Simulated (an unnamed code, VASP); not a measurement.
**Cu15Pd17 (Pd0.52Cu0.48, fcc) in two plane-wave programs**

Aim: how closely do two programs agree when they are given the same cell, functional and k mesh? The cell is invented: As first built, before any earlier steps moved the atoms or strained the cell (in the runner's words): 2x2x2 conventional cells of the Pd type (32 atoms: 15 Cu, 17 Pd); Pd/Cu share their sites, the best of 600 random draws by like-pair counts in two shells; start lattice by linear mixing of the end members' cells; atoms moved at random by 0.02 A. It may not be a known or stable phase. The structure shown is the end of the unnamed-code relaxation below.

Program: the unnamed code. Level of theory: plane waves, with VASP 6.6.1 beside it; LDA. Results are calculated unless marked as measured.

### Step 1. Set-up

The cell holds 32 atoms: 15 Cu and 17 Pd. Its edges and angles: a = 7.497 Å, b = 7.495 Å, c = 7.261 Å, α = 89.9°, β = 89.8°, γ = 90.0°. It derives from Pd (Pd type, space group 225), repeated 2×2×2. As first built, before any earlier steps moved the atoms or strained the cell (in the runner's words): 2x2x2 conventional cells of the Pd type (32 atoms: 15 Cu, 17 Pd); Pd/Cu share their sites, the best of 600 random draws by like-pair counts in two shells; start lattice by linear mixing of the end members' cells; atoms moved at random by 0.02 A.

### Step 2. The unnamed code: relaxation, LDA

The unnamed code runs on its default PAW (the set named soft_2) files.

This run makes the geometry at which the two programs are then compared.

input.yaml

```yaml
crystal:
  lattice:
    - [7.51912, 0.0, 0.0]
    - [0.0, 7.51912, 0.0]
    - [0.0, 0.0, 7.51912]
  atoms:
    - { symbol: Cu, position: [0.003, 0.99996, 0.9967] }
    - { symbol: Cu, position: [0.00041, 0.24809, 0.25085] }
    - { symbol: Cu, position: [0.25026, 0.99665, 0.25205] }
    - { symbol: Cu, position: [0.25165, 0.25251, 0.00027] }
    - { symbol: Cu, position: [0.24876, 0.25307, 0.50015] }
    - { symbol: Cu, position: [0.00208, 0.49986, 0.99716] }
    - { symbol: Cu, position: [0.24892, 0.49654, 0.24756] }
    - { symbol: Cu, position: [0.24886, 0.49836, 0.75601] }
    - { symbol: Cu, position: [0.49754, 0.24893, 0.25108] }
    - { symbol: Cu, position: [0.75543, 0.00017, 0.25154] }
    - { symbol: Cu, position: [0.74939, 0.99758, 0.74832] }
    - { symbol: Cu, position: [0.50241, 0.49971, 8.0e-05] }
    - { symbol: Cu, position: [0.49992, 0.75334, 0.25421] }
    - { symbol: Cu, position: [0.75013, 0.49869, 0.24898] }
    - { symbol: Cu, position: [0.74612, 0.74923, 0.50157] }
    - { symbol: Pd, position: [0.00149, 0.99847, 0.49996] }
    - { symbol: Pd, position: [0.99893, 0.25011, 0.75266] }
    - { symbol: Pd, position: [0.2507, 0.99805, 0.74894] }
    - { symbol: Pd, position: [0.99818, 0.75031, 0.24912] }
    - { symbol: Pd, position: [0.24647, 0.74843, 0.00184] }
    - { symbol: Pd, position: [0.99702, 0.4973, 0.50075] }
    - { symbol: Pd, position: [0.00537, 0.75081, 0.74777] }
    - { symbol: Pd, position: [0.24915, 0.75127, 0.50393] }
    - { symbol: Pd, position: [0.504, 0.99729, 0.99868] }
    - { symbol: Pd, position: [0.74937, 0.25001, 0.00164] }
    - { symbol: Pd, position: [0.5009, 0.9997, 0.50396] }
    - { symbol: Pd, position: [0.50022, 0.24616, 0.75003] }
    - { symbol: Pd, position: [0.74877, 0.2495, 0.50489] }
    - { symbol: Pd, position: [0.75132, 0.74657, 0.00039] }
    - { symbol: Pd, position: [0.50123, 0.49886, 0.50229] }
    - { symbol: Pd, position: [0.49873, 0.75182, 0.74848] }
    - { symbol: Pd, position: [0.74788, 0.50226, 0.74608] }
kpoints:
  mp_grid: { grid: [3, 3, 3] }
hamiltonian:
  xc: lda
scf:
  occupations: { method: methfessel_paxton, width: 0.15 }
output:
  forces: true
  stress: true
relax:
  f_tol: 0.02
  max_steps: 45
  cell: { stress_tol: 0.1 }
```

On the command line:

```
> dft run input.yaml --threads 4 --pin off --max-ram 15360MiB --backend cpu --events-out ev --progress --plain --runs-dir out
```

Numbers of over 12 decimals in the logs are rounded to 6 here.

What it wrote:

```text
The last accepted step is kept in <dir> (removed where the run ends without a failure and the disk answers)
Engine: dft, aarch64-unknown-linux-gnu
Pseudopotentials: kind: paw
Pseudopotential: Cu, paw, valence charge 19, recommended cutoff 420 eV (normal), Cu.paw
Pseudopotential: Pd, paw, valence charge 18, recommended cutoff 420 eV (normal), Pd.paw
Functional definition: SPW92
  exchange = slater_x
  correlation = pw_c
Crystal: 32 atoms, lattice volume = 425.110 Å³
Basis set: ecut = 420 eV, 8289 PW (Γ)
Bands: 355, of which v1, the nominal top of the filled ones, is band 296 counted from 1 (295 counted from 0)
Symmetry: 1 space group operations
Space group: P1 (ITA 1), of the structure as read, at distance tolerance 7.5e-5 Å
k-points: 14 of 27 (time reversal used)
Non-local potential: Cu, projectors of the file, l = 0: 3, l = 1: 2, l = 2: 3, l = 3: 1
Non-local potential: Pd, projectors of the file, l = 0: 2, l = 1: 2, l = 2: 2, l = 3: 1
PAW form: soft (Blöchl's): semilocal exchange-correlation on the pseudo side does not see the compensation charge
PAW frozen core: Cu, regenerated for the run's functional, and the local potential with it (the file was generated under x = pbe(κ = 0.804, μ = 0.219515), c = pbe(β = 0.066725))
PAW frozen core: Pd, regenerated for the run's functional, and the local potential with it (the file was generated under x = pbe(κ = 0.804, μ = 0.219515), c = pbe(β = 0.066725))
PAW one-centre angular grid: Cu, 590 points (default); XC on 64 Gauss nodes
PAW one-centre angular grid: Pd, 590 points (default); XC on 64 Gauss nodes
Initial density: superposition of atomic densities (neutral atoms: chi_scale 0, normalization atom), corrected by the library's trained network
Initial wavefunctions: pseudopotential atomic-orbital guess
Functional: x = slater, c = lda
SCF iter   1: F=—  HF=-214694.774006 eV  |F-HF|=—  |Δ(HF+E_count)|=         —  Δρ=1.77e-2  dr2=1.41e0  ethr=1.77e-3  ⟨swp⟩=5.0  Hψ=17405  notcnv=0  defer=411
preconditioner: auto → Kerker (q_TF=auto, 2.882 Å⁻¹)  [metal: Δε(μ)=0.017 eV  Ē_g=9.287 eV  σ=0.150 eV  W_gap=0.10  n_scr=170 (ndim 8)  ℏωp=33.0 eV  f_vac=0.000  D(μ)=19.77/eV (n_scr^D=178)]
SCF iter   2: F=—  HF=-214694.555655 eV  |F-HF|=—  |Δ(HF+E_count)|=   2.18e-1  S|Δr|=    0.00e0  Δρ=6.51e-3  dr2=3.88e-1  ethr=2.39e-4  ⟨swp⟩=2.8  Hψ=8427  notcnv=0  defer=413
SCF iter   3: F=—  HF=-214694.517595 eV  |F-HF|=—  |Δ(HF+E_count)|=   3.81e-2  S|Δr|=    0.00e0  Δρ=2.55e-3  dr2=6.23e-2  ethr=6.57e-5  ⟨swp⟩=1.1  Hψ=4316  notcnv=0  defer=413
SCF iter   4: F=—  HF=-214694.509107 eV  |F-HF|=—  |Δ(HF+E_count)|=   8.49e-3  S|Δr|=    0.00e0  Δρ=8.31e-4  dr2=1.38e-2  ethr=1.05e-5  ⟨swp⟩=2.5  Hψ=6299  notcnv=0  defer=413
SCF iter   5: F=—  HF=-214694.507142 eV  |F-HF|=—  |Δ(HF+E_count)|=   1.96e-3  S|Δr|=    0.00e0  Δρ=3.29e-4  dr2=9.84e-4  ethr=2.34e-6  ⟨swp⟩=2.1  Hψ=6526  notcnv=0  defer=413
SCF iter   6: F=—  HF=-214694.506994 eV  |F-HF|=—  |Δ(HF+E_count)|=   1.48e-4  S|Δr|=    0.00e0  Δρ=2.58e-4  dr2=2.63e-4  ethr=1.67e-7  ⟨swp⟩=2.1  Hψ=6648  notcnv=0  defer=413
SCF iter   7: F=—  HF=-214694.506998 eV  |F-HF|=—  |Δ(HF+E_count)|=   3.89e-6  S|Δr|=    0.00e0  Δρ=4.57e-5  dr2=1.73e-5  ethr=4.44e-8  ⟨swp⟩=2.0  Hψ=8406  notcnv=0  defer=413
SCF iter   8: F=—  HF=-214694.505251 eV  |F-HF|=—  |Δ(HF+E_count)|=   1.75e-3  S|Δr|=    0.00e0  Δρ=3.01e-5  dr2=6.26e-6  ethr=2.93e-9  ⟨swp⟩=2.0  Hψ=8399  notcnv=0  defer=420
SCF iter   9: F=—  HF=-214694.505251 eV  |F-HF|=—  |Δ(HF+E_count)|=   5.38e-7  S|Δr|=    0.00e0  Δρ=1.42e-5  dr2=9.63e-7  ethr=1.06e-9  ⟨swp⟩=2.0  Hψ=5829  notcnv=0  defer=420
SCF iter  10: F=—  HF=-214694.505251 eV  |F-HF|=—  |Δ(HF+E_count)|=   1.15e-7  S|Δr|=    0.00e0  Δρ=7.36e-6  dr2=2.73e-7  ethr=1.63e-10  ⟨swp⟩=2.0  Hψ=8418  notcnv=0  defer=420
SCF iter  11: F=-214694.505251 eV  HF=-214694.505251 eV  |F-HF|=4.06e-8  |Δ(HF+E_count)|=   4.22e-8  S|Δr|=    0.00e0  Δρ=2.35e-6  dr2=4.20e-8  ethr=1.69e-11  ⟨swp⟩=3.1  Hψ=13321  notcnv=0
SCF 1 converged in 11 iterations: F = -214694.505251 eV  dr2 = 4.20e-8
  greatest PAW one-centre occupation: 1.000 electrons in one spin orbital (limit 2), on the Cu atom at site 7 (counted from 0), in its partial waves of l = 0
relax step   1: F+E_penalty+E_count = -214694.50525058 eV  Δ(F+E_penalty+E_count) = +0.000e0 eV  max|allowed force component| = 1.445e0 eV/Å  Δτ_max = 0.0000 Å  P = -5.863 GPa  Ω = 425.110 Å³  (11 SCF iters, dr2 threshold 1.00e-7 eV, accepted)
[...]
relax step   4: F+E_penalty+E_count = -214695.88643846 eV  Δ(F+E_penalty+E_count) = -3.575e-2 eV  max|allowed force component| = 2.337e-2 eV/Å  Δτ_max = 0.0429 Å  P = +0.039 GPa  Ω = 407.892 Å³  energy of the carried Pulay correction = +6.816e-3 eV  (8 SCF iters, dr2 threshold 1.79e-6 eV, accepted)
[...]
relax step   5: F+E_penalty+E_count = -214695.88709581 eV  Δ(F+E_penalty+E_count) = -6.573e-4 eV  max|allowed force component| = 5.124e-3 eV/Å  Δτ_max = 0.0064 Å  P = -0.003 GPa  Ω = 407.967 Å³  energy of the carried Pulay correction = +6.786e-3 eV  (8 SCF iters, dr2 threshold 3.41e-8 eV, accepted)
[...]
relax step   6: F+E_penalty+E_count = -214695.88039607 eV  Δ(F+E_penalty+E_count) = +6.700e-3 eV  max|allowed force component| = 5.266e-3 eV/Å  Δτ_max = 0.0000 Å  P = +0.003 GPa  Ω = 407.967 Å³  stress off target by 9.53e-3 GPa  SCF on the basis re-selected at this cell (its energy is not comparable with the rows above)  (5 SCF iters)
basis re-selected at this cell: Δ(F+E_penalty+E_count) = +6.700e-3 eV, ΔP = +0.006 GPa vs the last step (what re-selecting the basis moved, of the pressure what is left beyond the Pulay correction that the steps carried, after the strain that the cell walked since its last selection, with what the two solves' SCF thresholds leave and, on support functions, any second-order correction that the steps lacked; it is no measure of the basis error at this ecutwfc). The dense FFT grid was sized anew with the basis: this SCF ran on 54×54×50 points, the steps before it on 54×54×54, so part of this shift can come from that change (see relax.cell in the input reference). [rest of the remark cut]
SCF converged after 5 iterations
Stability not checked: this state was not tested for a lower state beside it, because cold or Methfessel-Paxton smearing, or corrected tetrahedra, fill the levels in a way that the test cannot read (fill_not_monotonic; see scf.lower_state_search)
Free energy (F): -214695.880396 eV
Harris-Foulkes:  -214695.880396 eV  (|F-HF|=1.08e-9)
Internal energy: -214695.919092 eV  (E = F + TS)
E sigma→0 (E₀):  -214695.890070 eV
Entropy (-TS):   0.038696 eV (1.209 meV/atom)
Fermi energy:    19.270163 eV
--- Per-component energies (eV) ---
  E_band       = -7064.688748
  E_kinetic    = 13281.496902
  E_local      = -90238.655443  (includes V_loc(G=0)·N_el)
  E_nonlocal   = 9721.136182
  E_hartree    = 38988.221052
  E_xc         = -4204.626198
  E_vxc        = -5349.026853  (∫ρ·V_xc dr)
  E_paw        = -85504.933948  (= ΣΔE_a)
  E_vpaw       = -12456.090368  (= ΣTr[D̂ρ^β])
  E_aug_tail   = 0.006318  (compensation charges beyond the density's cutoff)
  E_ewald      = -96756.881333
  E_core_change = 18.317375  (= ΣΔE_core)
  E_smearing   = 0.038696  (= −TS)
  E_closure    = 0.000000  (closes the sum)
  Σ components = -214695.880396   (vs F -214695.880396, Δ=0.00e0)
--- Forces (eV/Å), atoms counted from 1 ---
  atom   1  Cu    -0.00191454    -0.00202818    -0.00286187
  atom   2  Cu     0.00100609    -0.00030181     0.00050253
  atom   3  Cu    -0.00148326     0.00033395    -0.00032083
  atom   4  Cu    -0.00122493     0.00007946     0.00158239
  atom   5  Cu    -0.00081641     0.00104299     0.00179953
  atom   6  Cu    -0.00154760     0.00234747    -0.00331004
  atom   7  Cu     0.00072918    -0.00212200    -0.00018943
  atom   8  Cu     0.00186479    -0.00111708    -0.00051866
  atom   9  Cu     0.00109804     0.00171939    -0.00038105
  atom  10  Cu     0.00029841    -0.00037491    -0.00028992
  atom  11  Cu     0.00370171    -0.00324684     0.00101331
  atom  12  Cu     0.00055524     0.00023231    -0.00293117
  atom  13  Cu     0.00047321    -0.00185830     0.00104715
  atom  14  Cu     0.00011988     0.00108375     0.00050035
  atom  15  Cu     0.00117466     0.00116316     0.00218588
  atom  16  Pd    -0.00090394    -0.00159430     0.00422209
  atom  17  Pd    -0.00159684     0.00029803    -0.00077032
  atom  18  Pd     0.00127315     0.00210365    -0.00082116
  atom  19  Pd     0.00172318    -0.00144358    -0.00078453
  atom  20  Pd    -0.00262233     0.00053325     0.00182404
  atom  21  Pd    -0.00009307     0.00228829     0.00181276
  atom  22  Pd    -0.00122338     0.00059747    -0.00057606
  atom  23  Pd    -0.00288895     0.00167230    -0.00298619
  atom  24  Pd     0.00125272    -0.00118524    -0.00442069
  atom  25  Pd     0.00032834    -0.00047261    -0.00041626
  atom  26  Pd     0.00037056    -0.00154944     0.00278592
  atom  27  Pd    -0.00007050    -0.00147484    -0.00100443
  atom  28  Pd     0.00067111     0.00148525    -0.00325940
  atom  29  Pd     0.00022267     0.00183104     0.00116383
  atom  30  Pd     0.00092375     0.00209269     0.00526562
  atom  31  Pd     0.00038327     0.00030939     0.00024189
  atom  32  Pd    -0.00178523    -0.00244309    -0.00010974
  max |Σ_I F_I| component: 4.48e-6 eV/Å
--- Stress (GPa, compression-positive) ---
        0.004262       0.004072       0.003460
        0.004072       0.001604       0.002301
        0.003460       0.002301       0.002082
  P = ⅓ Tr σ = 0.0026 GPa (0.026 kbar)
--- Relaxed structure (5 steps of the walk, 5 accepted, 1 SCFs on fresh bases) ---
  F+E_penalty+E_count = -214695.88039607 eV   max|allowed force component| = 5.266e-3 eV/Å   (the final SCF, on the basis selected at the relaxed cell)
  cell:  # Å, volume = 407.9675 Å³
    - [7.496620, 0.00223377, 0.014965]
    - [0.00223377, 7.494570, 0.00597408]
    - [0.014965, 0.00597408, 7.261318]
  atoms:
    - { symbol: Cu, position: [0.000484652, 1.001854, 1.006137] }
    - { symbol: Cu, position: [0.011790, 0.248764, 0.243600] }
    - { symbol: Cu, position: [0.242622, 1.007269, 0.246307] }
    - { symbol: Cu, position: [0.249295, 0.254949, 0.0064884] }
    - { symbol: Cu, position: [0.251123, 0.248314, 0.494521] }
    - { symbol: Cu, position: [0.00331866, 0.495628, 1.007657] }
    - { symbol: Cu, position: [0.249856, 0.490066, 0.245030] }
    - { symbol: Cu, position: [0.250430, 0.498224, 0.753459] }
    - { symbol: Cu, position: [0.488042, 0.255785, 0.246318] }
    - { symbol: Cu, position: [0.754882, -0.00561595, 0.250154] }
    - { symbol: Cu, position: [0.748125, 1.004769, 0.751830] }
    - { symbol: Cu, position: [0.498972, 0.496133, 0.00966622] }
    - { symbol: Cu, position: [0.504449, 0.743483, 0.250648] }
    - { symbol: Cu, position: [0.749553, 0.504600, 0.249710] }
    - { symbol: Cu, position: [0.749622, 0.749634, 0.497471] }
    - { symbol: Pd, position: [-0.00111252, 1.005261, 0.495159] }
    - { symbol: Pd, position: [1.005265, 0.251062, 0.760303] }
    - { symbol: Pd, position: [0.249895, 1.001498, 0.755657] }
    - { symbol: Pd, position: [0.995803, 0.749120, 0.247361] }
    - { symbol: Pd, position: [0.254598, 0.739057, 0.00898749] }
    - { symbol: Pd, position: [1.006580, 0.491489, 0.492100] }
    - { symbol: Pd, position: [-0.0024447, 0.749740, 0.753520] }
    - { symbol: Pd, position: [0.251928, 0.748664, 0.489820] }
    - { symbol: Pd, position: [0.497460, 1.002780, 1.019179] }
    - { symbol: Pd, position: [0.753311, 0.250628, 0.020793] }
    - { symbol: Pd, position: [0.501125, 1.000940, 0.482943] }
    - { symbol: Pd, position: [0.494616, 0.253368, 0.755677] }
    - { symbol: Pd, position: [0.749528, 0.249545, 0.482834] }
    - { symbol: Pd, position: [0.745907, 0.749355, 0.00563524] }
    - { symbol: Pd, position: [0.496359, 0.497008, 0.488146] }
    - { symbol: Pd, position: [0.502803, 0.749363, 0.748677] }
    - { symbol: Pd, position: [0.750426, 0.496874, 0.752153] }
```

The job ended after 13 min (4 threads of Arm Neoverse V1, shared host; peak memory 3.8 GiB).

The column dr2 measures how far the density is from self-consistency, as an energy; F and HF (Harris–Foulkes) agree once it is small.

[end of part 1 of 2]

[Lines on the potential files, build, host, timing and source positions are cut from VASP's logs without a mark.]

[Logs are printed without paths, hosts, clocks, repeated set-up lines and the standing remarks that a program may print on its own settings, such as how far it seeks lower states.]

[Hosts, paths, dates, database ids (printed as entryN), source tags and the programs' standing remarks are cut or masked in the printed files.]

[VASP runs that did not converge can be left out without a line of their own.]
